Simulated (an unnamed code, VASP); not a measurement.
# Cross-check of SnPHO3 between VASP and the unnamed code

Wanted: the spread between two codes on one cell, functional and k mesh. The cell is taken from a series of runs on this material, whose earlier steps may have relaxed, scaled, displaced or heated it; both programs get it as it stands. Other levels of theory on this material are compared in a session of their own.

Method: plane waves, with VASP 6.6.1 beside it; PBE, in the unnamed code.

## 1. The structure

It takes space group Cc (No. 9, monoclinic). Conventional cell: a = 7.076 Å, b = 12.347 Å, c = 4.682 Å, α = 90.00°, β = 120.93°, γ = 90.00°. Nearest to Sn lie 3 O at 2.17 to 2.24 Å. Nearest to H lie 1 P at 1.41 Å. Nearest to P lie 1 H at 1.41 Å and 3 O at 1.54 to 1.55 Å. O has 1 P at 1.54 Å and 1 Sn at 2.24 Å nearest. Nearest to O lie 1 P at 1.54 Å and 1 Sn at 2.17 Å. O has 1 P at 1.55 Å and 1 Sn at 2.19 Å nearest. Farther neighbours and most contacts between anions are not listed.

Coordinates:

```xyz
12
Lattice="3.5379 -6.1734 0.0000 3.5379 6.1734 0.0000 -2.4065 0.0000 4.0161" Properties=species:S:1:pos:R:3 pbc="T T T"
Sn    0.5376    4.4633    3.7804
Sn    1.7409   -4.4633    1.7724
H     0.3694   -0.6826    3.6022
H     1.5726    0.6826    1.5941
P     3.2910   -1.6849    0.4375
P     2.0877    1.6849    2.4456
O     3.8374   -0.9609    1.6830
O     2.6342    0.9609    3.6910
O     2.0889   -2.6081    0.6988
O     0.8857    2.6081    2.7068
O     2.0082   -2.4287    3.6814
O     3.2114    2.4287    1.6733
```

## 2. VASP: single point, PBE

A single point takes one fixed geometry, so differences don't come from the geometry; what else differs is listed under the comparison.

Lines of VASP's logs that name or quote its potential files are left out.

Contents of INCAR:

```
SYSTEM = SnPHO3
PREC = Accurate
ENCUT = 600
EDIFF = 1E-06
NELM = 120
ISMEAR = -1
SIGMA = 0.02
LREAL = .FALSE.
ALGO = Normal
GGA = PE
NBANDS = 50
LORBIT = 11
LWAVE = .FALSE.
LCHARG = .FALSE.
ISIF = 2
LASPH = .TRUE.
GGA_COMPAT = .FALSE.
EFERMI = MIDGAP
KPAR = 2
```

Contents of POSCAR:

```
SnPHO3
1.0
    3.5378500000     -6.1734000000      0.0000000000
    3.5378500000      6.1734000000      0.0000000000
   -2.4064519505      0.0000000000      4.0161146174
Sn H P O
2 2 2 6
Direct
    0.0346348397      0.7576168482      0.9413116492
    0.7576168482      0.0346348397      0.4413116492
    0.4125363365      0.3019608886      0.8969282820
    0.3019608886      0.4125363365      0.3969282820
    0.6386177545      0.3656956079      0.1089343280
    0.3656956079      0.6386177545      0.6089343280
    0.7626875130      0.6070401173      0.4190579079
    0.6070401173      0.7626875130      0.9190579079
    0.5656347291      0.1431609431      0.1739910490
    0.1431609431      0.5656347291      0.6739910490
    0.7922713772      0.3988630448      0.9166467840
    0.3988630448      0.7922713772      0.4166467840
```

Contents of KPOINTS:

```
Automatic mesh
0
Gamma
4 4 6
0 0 0
```

The projector-augmented-wave data sets are Sn_d, H, P and O (PBE family, release 64).

Run with:

```sh
$ mpirun -np 2 vasp_std
```

Numbers of over 12 decimals in the logs are rounded to 6 here.

The program printed:

```text
[banner, memory and clock lines left out]
running    2 mpi-ranks, on    1 nodes
 distrk:  each k-point on    1 cores,    2 groups
 distr:  one band on    1 cores,    1 groups

 POSCAR found type information on POSCAR SnH P O
 POSCAR found :  4 types and      12 ions
 LDA part: xc-table for (Slater+PW92), standard interpolation
 POSCAR, INCAR and KPOINTS ok, starting setup
 FFT: planning ... GRIDC
 FFT: planning ... GRID_SOFT
 FFT: planning ... GRID
 WAVECAR not read
 entering main loop
       N       E                     dE             d eps       ncg     rms          rms(c)
DAV:   1     0.101239889276E+04    0.10124E+04   -0.38136E+04  3740   0.203E+03
DAV:   2     0.106418542024E+03   -0.90598E+03   -0.85667E+03  3736   0.606E+02
DAV:   3    -0.704695674811E+02   -0.17689E+03   -0.17244E+03  3908   0.218E+02
DAV:   4    -0.824771761940E+02   -0.12008E+02   -0.11879E+02  4064   0.625E+01
DAV:   5    -0.829196727589E+02   -0.44250E+00   -0.44134E+00  4448   0.122E+01    0.289E+01
DAV:   6    -0.733195726812E+02    0.96001E+01   -0.36445E+01  5424   0.360E+01    0.162E+01
DAV:   7    -0.733198466195E+02   -0.27394E-03   -0.28915E+00  4568   0.883E+00    0.497E+00
DAV:   8    -0.732515434940E+02    0.68303E-01   -0.28801E-01  4368   0.310E+00    0.212E+00
DAV:   9    -0.732458399055E+02    0.57036E-02   -0.62823E-02  4736   0.191E+00    0.337E-01
DAV:  10    -0.732478411203E+02   -0.20012E-02   -0.10415E-02  4168   0.675E-01    0.167E-01
DAV:  11    -0.732485193755E+02   -0.67826E-03   -0.19345E-03  4704   0.288E-01    0.891E-02
DAV:  12    -0.732486533957E+02   -0.13402E-03   -0.43392E-04  4312   0.171E-01    0.372E-02
DAV:  13    -0.732487281541E+02   -0.74758E-04   -0.12504E-04  4552   0.716E-02    0.179E-02
DAV:  14    -0.732487367698E+02   -0.86157E-05   -0.41304E-05  4488   0.399E-02    0.109E-02
DAV:  15    -0.732487386554E+02   -0.18857E-05   -0.67854E-06  4672   0.177E-02    0.505E-03
DAV:  16    -0.732487393808E+02   -0.72539E-06   -0.13907E-06  2872   0.661E-03
   1 F= -.73248739E+02 E0= -.73248739E+02  d E =0.000000E+00
```

From OUTCAR (step 2):

```text
ion  position               nearest neighbor table
   1  0.035  0.758  0.941-  10 2.17  11 2.19   7 2.24  12 2.80   5 3.26
   2  0.758  0.035  0.441-   9 2.17  12 2.19   8 2.24  11 2.80   6 3.26
   3  0.413  0.302  0.897-   5 1.41
   4  0.302  0.413  0.397-   6 1.41
   5  0.639  0.366  0.109-   3 1.41   9 1.54   7 1.54  11 1.55   1 3.26
   6  0.366  0.639  0.609-   4 1.41  10 1.54   8 1.54  12 1.55   2 3.26
   7  0.763  0.607  0.419-   5 1.54   1 2.24
   8  0.607  0.763  0.919-   6 1.54   2 2.24
   9  0.566  0.143  0.174-   5 1.54   2 2.17
  10  0.143  0.566  0.674-   6 1.54   1 2.17
  11  0.792  0.399  0.917-   5 1.55   1 2.19   2 2.80
  12  0.399  0.792  0.417-   6 1.55   2 2.19   1 2.80

  LATTYP: Found a base centered monoclinic cell.
 ALAT       =     7.0757000000
 B/A-ratio  =     1.7449580960
 C/A-ratio  =     0.6616871829
 COS(beta)  =    -0.5139904634

 Subroutine GETGRP returns: Found  2 space group operations
 (whereof  1 operations were pure point group operations)

The static configuration has the point symmetry C_1 .
 The point group associated with its full space group is C_1h.

 Found     34 irreducible k-points:

   k-points           NKPTS =     34   k-points in BZ     NKDIM =     34   number of bands    NBANDS=     50

   dimension x,y,z NGX =    60 NGY =   60 NGZ =   40
   dimension x,y,z NGXF=   120 NGYF=  120 NGZF=   80

   ENCUT  =  600.0 eV  44.10 Ry    6.64 a.u.  14.21 14.21  9.35*2*pi/ulx,y,z

   NELECT =      76.0000    total number of electrons

 k-points in reciprocal lattice and weights: Automatic mesh
   0.00000000  0.00000000  0.00000000       0.010
   0.25000000  0.00000000  0.00000000       0.042
   0.50000000  0.00000000  0.00000000       0.021
   0.25000000  0.25000000  0.00000000       0.021
   0.50000000  0.25000000  0.00000000       0.042
  -0.25000000  0.25000000  0.00000000       0.021
   0.50000000  0.50000000  0.00000000       0.010
   0.00000000  0.00000000  0.16666667       0.021
   0.25000000  0.00000000  0.16666667       0.042
[...]
-0.25000000  0.25000000  0.50000000       0.021
   0.50000000  0.50000000  0.50000000       0.010

 average (electrostatic) potential at core
       1-103.0798       2-103.0798       3 -33.8135       4 -33.8135       5 -86.7328
       6 -86.7328       7 -71.9720       8 -71.9720       9 -72.1265      10 -72.1265
      11 -72.1688      12 -72.1688

 E-fermi :   4.4451

 k-point     1 :       0.0000    0.0000    0.0000
  band No.  band energies     occupation
    ...
     34       0.6094      2.00000
     35       0.8771      2.00000
     36       0.9778      2.00000
     37       1.8091      2.00000
     38       2.6556      2.00000
     39       6.4008      0.00000
     40       7.6601      0.00000
     41       7.7258      0.00000
     42       7.9305      0.00000
     43       8.1298      0.00000
    ...

 k-point     2 :       0.2500    0.0000    0.0000
  band No.  band energies     occupation
    ...
     34       0.7678      2.00000
     35       0.8404      2.00000
     36       0.9519      2.00000
     37       1.7932      2.00000
     38       2.5321      2.00000
     39       6.6312      0.00000
     40       7.4498      0.00000
     41       7.6308      0.00000
     42       7.9556      0.00000
     43       8.4150      0.00000
    ...

 k-point     3 :       0.5000    0.0000    0.0000
  band No.  band energies     occupation
    ...
     34       0.7266      2.00000
     35       0.8298      2.00000
     36       0.9954      2.00000
     37       1.7627      2.00000
     38       2.4009      2.00000
     39       6.9587      0.00000
     40       7.1962      0.00000
     41       7.6020      0.00000
     42       8.1820      0.00000
     43       8.3817      0.00000
    ...

  Total        1.9268983      1.0454615      1.8299506      0.0000000      0.0000000     -0.5386458
  in kB       17.5982486      9.5481381     16.7128310      0.0000000      0.0000000     -4.9194202
  external PRESSURE =      14.6197393 kB  Pullay stress =       0.0000000 kB

  energy-cutoff  :      600.00
  volume of cell :      175.43
      direct lattice vectors                 reciprocal lattice vectors
     3.537850000 -6.173400000  0.000000000     0.141328773 -0.080992646  0.084684063
     3.537850000  6.173400000  0.000000000     0.141328773  0.080992646  0.084684063
    -2.406451951  0.000000000  4.016114617     0.000000000  0.000000000  0.248996878

 POSITION                                       TOTAL-FORCE (eV/Angst)
 -----------------------------------------------------------------------------------
      0.53765      4.46326      3.78042         0.032363      0.045046      0.041401
      1.74087     -4.46326      1.77236         0.032363     -0.045046      0.041401
      0.36937     -0.68263      3.60217         0.015522     -0.031364      0.025392
      1.57260      0.68263      1.59411         0.015522      0.031364      0.025392
      3.29096     -1.68486      0.43749        -0.012587     -0.011394     -0.026295
      2.08774      1.68486      2.44555        -0.012587      0.011394     -0.026295
      3.83745     -0.96087      1.68298        -0.026756     -0.040311     -0.046942
      2.63422      0.96087      3.69104        -0.026756      0.040311     -0.046942
      2.08891     -2.60810      0.69877         0.063563      0.059070     -0.026511
      0.88569      2.60810      2.70683         0.063563     -0.059070     -0.026511
      2.00819     -2.42867      3.68136        -0.072107      0.030160      0.032954
      3.21141      2.42867      1.67330        -0.072107     -0.030160      0.032954
 -----------------------------------------------------------------------------------
    total drift:                               -0.000563     -0.000000      0.000488

  FREE ENERGIE OF THE ION-ELECTRON SYSTEM (eV)
  ---------------------------------------------------
  free  energy   TOTEN  =       -73.2487393808 eV

  energy  without entropy=      -73.2487393808  energy(sigma->0) =      -73.24873938

 total charge
# of ion       s       p       d       tot
------------------------------------------
    1        1.365   0.611  10.045  12.021
    2        1.365   0.611  10.045  12.021
    3        0.601   0.023   0.000   0.624
    4        0.601   0.023   0.000   0.624
    5        0.934   1.507   0.000   2.440
    6        0.934   1.507   0.000   2.440
    7        1.569   3.563   0.000   5.132
    8        1.569   3.563   0.000   5.132
    9        1.566   3.581   0.000   5.147
   10        1.566   3.581   0.000   5.147
   11        1.568   3.558   0.000   5.127
   12        1.568   3.558   0.000   5.127
--------------------------------------------------
tot         15.206  25.686  20.090  60.981

[... 3 further parts left out ...]
```

The run ends at a pressure of 1.46 GPa, with forces up to 0.091 eV/Å.

(Continued in part 2 of 2.)

[Lines on the potential files, build, host, timing and source positions are cut from VASP's logs without a mark.]

[Logs are printed without paths, hosts, clocks, repeated set-up lines and the standing remarks that a program may print on its own settings, such as how far it seeks lower states.]

[Hosts, paths, dates, database ids (printed as entryN), source tags and the programs' standing remarks are cut or masked in the printed files.]

[VASP runs that did not converge can be left out without a line of their own.]
